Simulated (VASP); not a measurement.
# IrPd3 (I4/mmm) in VASP: notebook, part 2 of 2

VASP 6.6.1.

## Step 3: Single point, PBEsol (14.50 Å³/atom)

This run uses another cell than the first one, of 14.50 Å³/atom.

INCAR reads:

```
ALGO = Fast
EDIFF = 1E-6
ENCUT = 520
GGA = PS
ISIF = 2
ISMEAR = -1
LASPH = T
LCHARG = F
LREAL = F
LWAVE = F
NBANDS = 28
NELM = 80
PREC = Accurate
SIGMA = 0.05
```

KPOINTS reads:

```
k-points
0
Gamma
  10 10 10
```

POSCAR reads:

```
IrPd3
1.0
   -1.9428453722      1.9428453722      3.8402374694
    1.9428453722     -1.9428453722      3.8402374694
    1.9428453722      1.9428453722     -3.8402374694
Ir Pd
1 3
Direct
    0.0000000000      0.0000000000      0.0000000000
    0.5000000000      0.5000000000      0.0000000000
    0.2500000000      0.7500000000      0.5000000000
    0.7500000000      0.2500000000      0.5000000000
```

Potentials or basis: VASP PAW PBE potentials, release 64 (Ir, Pd).

Run with:

```
$ cat potpaw_PBE.64/Ir/POTCAR potpaw_PBE.64/Pd/POTCAR > POTCAR
$ mpirun -np 1 vasp_std > vasp.out
```

OUTCAR:

```text
EDIFF = 1E-6
   ENCUT = 520
   GGA = PS
   ISIF = 2
   ISMEAR = -1
   LASPH = T
   LREAL = F
   NELM = 80
   PREC = Accurate

 ion  position               nearest neighbor table
   1  0.000  0.000  0.000-   3 2.73   4 2.73   3 2.73   4 2.73   4 2.73   3 2.73   4 2.73   3 2.73
                             2 2.75   2 2.75   2 2.75   2 2.75
   2  0.500  0.500  0.000-   3 2.73   4 2.73   3 2.73   4 2.73   3 2.73   4 2.73   3 2.73   4 2.73
                             1 2.75   1 2.75   1 2.75   1 2.75
   3  0.250  0.750  0.500-   1 2.73   2 2.73   1 2.73   2 2.73   1 2.73   2 2.73   1 2.73   2 2.73
                             4 2.75   4 2.75   4 2.75   4 2.75
   4  0.750  0.250  0.500-   1 2.73   2 2.73   1 2.73   2 2.73   2 2.73   1 2.73   2 2.73   1 2.73
                             3 2.75   3 2.75   3 2.75   3 2.75

  LATTYP: Found a body centered tetragonal cell.
 ALAT       =     3.8856907444
 C/A-ratio  =     1.9766047902

  Lattice vectors:

 A1 = (  -1.9428453722,   1.9428453722,   3.8402374694)
 A2 = (   1.9428453722,  -1.9428453722,   3.8402374694)
 A3 = (   1.9428453722,   1.9428453722,  -3.8402374694)

Analysis of symmetry for initial positions (statically):
[... 171 lines left out ...]
  ext. energy  EPLUGINS =         0.00000000
  ---------------------------------------------------
  free energy    TOTEN  =       -27.24526220 eV

  energy without entropy =      -27.19050305  energy(sigma->0) =      -27.21788262

 E-fermi :  10.0027     XC(G=0): -13.6238

 val. band max:        9.9987077425   @ k =   0.5000   0.5000   0.3000
 cond. band min:      10.0057860016   @ k =  -0.3000   0.4000   0.1000
 fundamental gap:      0.0070782591
 Fermi energy:        10.0027255638

 k-point     1 :       0.0000    0.0000    0.0000
  band No.  band energies     occupation
      1       1.5594      2.00000
      2       3.8187      2.00000
      3       4.1699      2.00000
      4       5.0023      2.00000
      5       5.0992      2.00000
      6       5.9758      2.00000
[... 733 lines left out ...]
     27      20.7909      0.00000
     28      21.4059      0.00000

 [... further k-points ...]
[... 5 lines left out ...]
  --------------------------------------------------------------------------------------
  -------------------------------------------------------------------------------------
  Total       -0.9690251     -0.9690251     -1.1009661      0.0000000      0.0000000     -0.0000000
  in kB      -26.7763315    -26.7763315    -30.4221569      0.0000000      0.0000000     -0.0000000
  external PRESSURE =     -27.9916066 kB  Pullay stress =       0.0000000 kB

 VOLUME and BASIS-vectors are now :
 -----------------------------------------------------------------------------
  energy-cutoff  :      520.00
  volume of cell :       57.98
      direct lattice vectors                 reciprocal lattice vectors
    -1.942845372  1.942845372  3.840237469     0.000000000  0.257354500  0.130200282
     1.942845372 -1.942845372  3.840237469     0.257354500  0.000000000  0.130200282
     1.942845372  1.942845372 -3.840237469     0.257354500  0.257354500  0.000000000

 POSITION                                       TOTAL-FORCE (eV/Angst)
 -----------------------------------------------------------------------------------
      0.00000      0.00000      0.00000         0.000000      0.000000     -0.000000
      0.00000      0.00000      3.84024         0.000000      0.000000     -0.000000
      1.94285     -0.00000      1.92012        -0.000000      0.000000      0.000000
     -0.00000      1.94285      1.92012        -0.000000     -0.000000      0.000000
 -----------------------------------------------------------------------------------
    total drift:                               -0.000000      0.000000      0.000000

  FREE ENERGIE OF THE ION-ELECTRON SYSTEM (eV)
  ---------------------------------------------------
  free  energy   TOTEN  =       -27.2452621984 eV

  energy  without entropy=      -27.1905030482  energy(sigma->0) =      -27.21788262
```

Run time: 6 min. Hardware: 1 thread of Intel Xeon Platinum 8259CL at 2.50GHz (Skylake/Cascade Lake), shared host; peak memory 0.31 GiB.

Results:

- Free energy: -27.2453 eV
- Pressure: -2.8 GPa
- Band gap on the k mesh: zero (an odd number of electrons rules out a gap without spin polarisation)

Stress tensor (GPa, compression positive):
```
-2.68  0.00  0.00
 0.00 -2.68  0.00
 0.00  0.00 -3.04
```

Levels at points of the mesh, in eV from the Fermi level:
```csv
k point,band 17,band 18,band 19,band 20,band 21,band 22
"(0.00, 0.00, 0.00)",-0.13,0.07,0.39,0.39,0.90,2.88
"(0.50, 0.00, 0.00)",-1.47,-1.09,-0.80,-0.18,0.04,0.54
"(0.50, 0.50, 0.00)",-0.21,0.06,0.17,0.26,0.32,0.39
"(0.50, 0.50, 0.50)",-0.13,0.08,0.30,0.53,0.53,0.86
```

Caveat: the PAW data sets were made with another functional, which shifts forces and pressure a little; spin-orbit coupling is left out, which moves the levels of the heavy elements.

## Step 4: Single point, PBEsol (14.80 Å³/atom)

This run uses another cell than the first one, of 14.80 Å³/atom.

INCAR reads:

```
SYSTEM = IrPd3
PREC     = Accurate       ! precision mode
ENCUT    = 520            ! plane-wave cutoff, eV
EDIFF    = 1E-6           ! SCF threshold, eV
ISMEAR   = -1             ! smearing method
SIGMA    = 0.05           ! smearing width, eV
LREAL    = .FALSE.        ! projectors in reciprocal space
LASPH    = .TRUE.         ! aspherical terms in the spheres
NELM     = 100            ! most SCF steps
ALGO     = Fast           ! electronic algorithm
ISIF     = 2              ! what is computed and relaxed
LWAVE    = .FALSE.        ! write WAVECAR
LCHARG   = .FALSE.        ! write CHGCAR
GGA      = PS             ! functional
NBANDS   = 28             ! bands
```

KPOINTS reads:

```
regular mesh
0
G
  10 10 10
  0 0 0
```

POSCAR reads:

```
IrPd3
1.0
   -1.9562447292      1.9562447292      3.8667227027
    1.9562447292     -1.9562447292      3.8667227027
    1.9562447292      1.9562447292     -3.8667227027
Ir Pd
1 3
Direct
    0.0000000000      0.0000000000      0.0000000000
    0.5000000000      0.5000000000      0.0000000000
    0.2500000000      0.7500000000      0.5000000000
    0.7500000000      0.2500000000      0.5000000000
```

Run with:

```
$ cat potpaw_PBE.64/Ir/POTCAR potpaw_PBE.64/Pd/POTCAR > POTCAR
$ mpirun -np 1 vasp_std > vasp.out
```

Wall time 5.3 min (1 thread of Intel Xeon Platinum 8259CL at 2.50GHz (Skylake/Cascade Lake), shared host); peak memory 0.31 GiB.

Results (log left out):

```
Free energy            : -27.2074 eV
Pressure               : -7.3 GPa
Band gap on the k mesh : zero (an odd number of electrons rules out a gap without spin polarisation)
```

Stress tensor (GPa, compression positive):
```
-7.22  0.00  0.00
 0.00 -7.22  0.00
 0.00  0.00 -7.57
```

Levels at points of the mesh, in eV from the Fermi level:
| k point | band 15 | band 16 | band 17 | band 18 | band 19 | band 20 | band 21 | band 22 | band 23 | band 24 |
| --- | --- | --- | --- | --- | --- | --- | --- | --- | --- | --- |
| (0.00, 0.00, 0.00) | -1.50 | -0.91 | -0.13 | 0.06 | 0.38 | 0.38 | 0.86 | 2.89 | 8.32 | 8.32 |
| (0.50, 0.00, 0.00) | -1.78 | -1.57 | -1.42 | -1.05 | -0.78 | -0.17 | 0.04 | 0.52 | 4.84 | 5.38 |
| (0.50, 0.50, 0.00) | -1.80 | -1.24 | -0.20 | 0.06 | 0.16 | 0.25 | 0.37 | 0.45 | 1.79 | 2.38 |
| (0.50, 0.50, 0.50) | -1.12 | -0.73 | -0.13 | 0.08 | 0.29 | 0.51 | 0.51 | 0.83 | 2.66 | 2.66 |

Caveat: the cell stands under tension; the PAW data sets were made with another functional, which shifts forces and pressure a little; spin-orbit coupling is left out, which moves the levels of the heavy elements.

## Step 5: Summary

```tsv
cell	gap on the mesh (eV)	pressure (GPa)
a = 4.689 Å, angles 131.4, 131.4, 71.2°, 4 atoms	none	2.5
a = 4.722 Å, angles 131.4, 131.4, 71.2°, 4 atoms	none	-2.8
a = 4.755 Å, angles 131.4, 131.4, 71.2°, 4 atoms	none	-7.3
```

Alike in all rows: task single point; level PBEsol; potentials or basis VASP PAW PBE potentials, release 64 (Ir, Pd); no spin polarisation; k mesh 10 × 10 × 10; cutoff (eV) 520; smearing fermi-dirac 0.05 eV.

Caveats: the PAW data sets were made with another functional, which shifts forces and pressure a little; spin-orbit coupling is left out, which moves the levels of the heavy elements; the cell stands under tension (at least some runs).

Absolute energies hang on the potentials; compare differences alone.
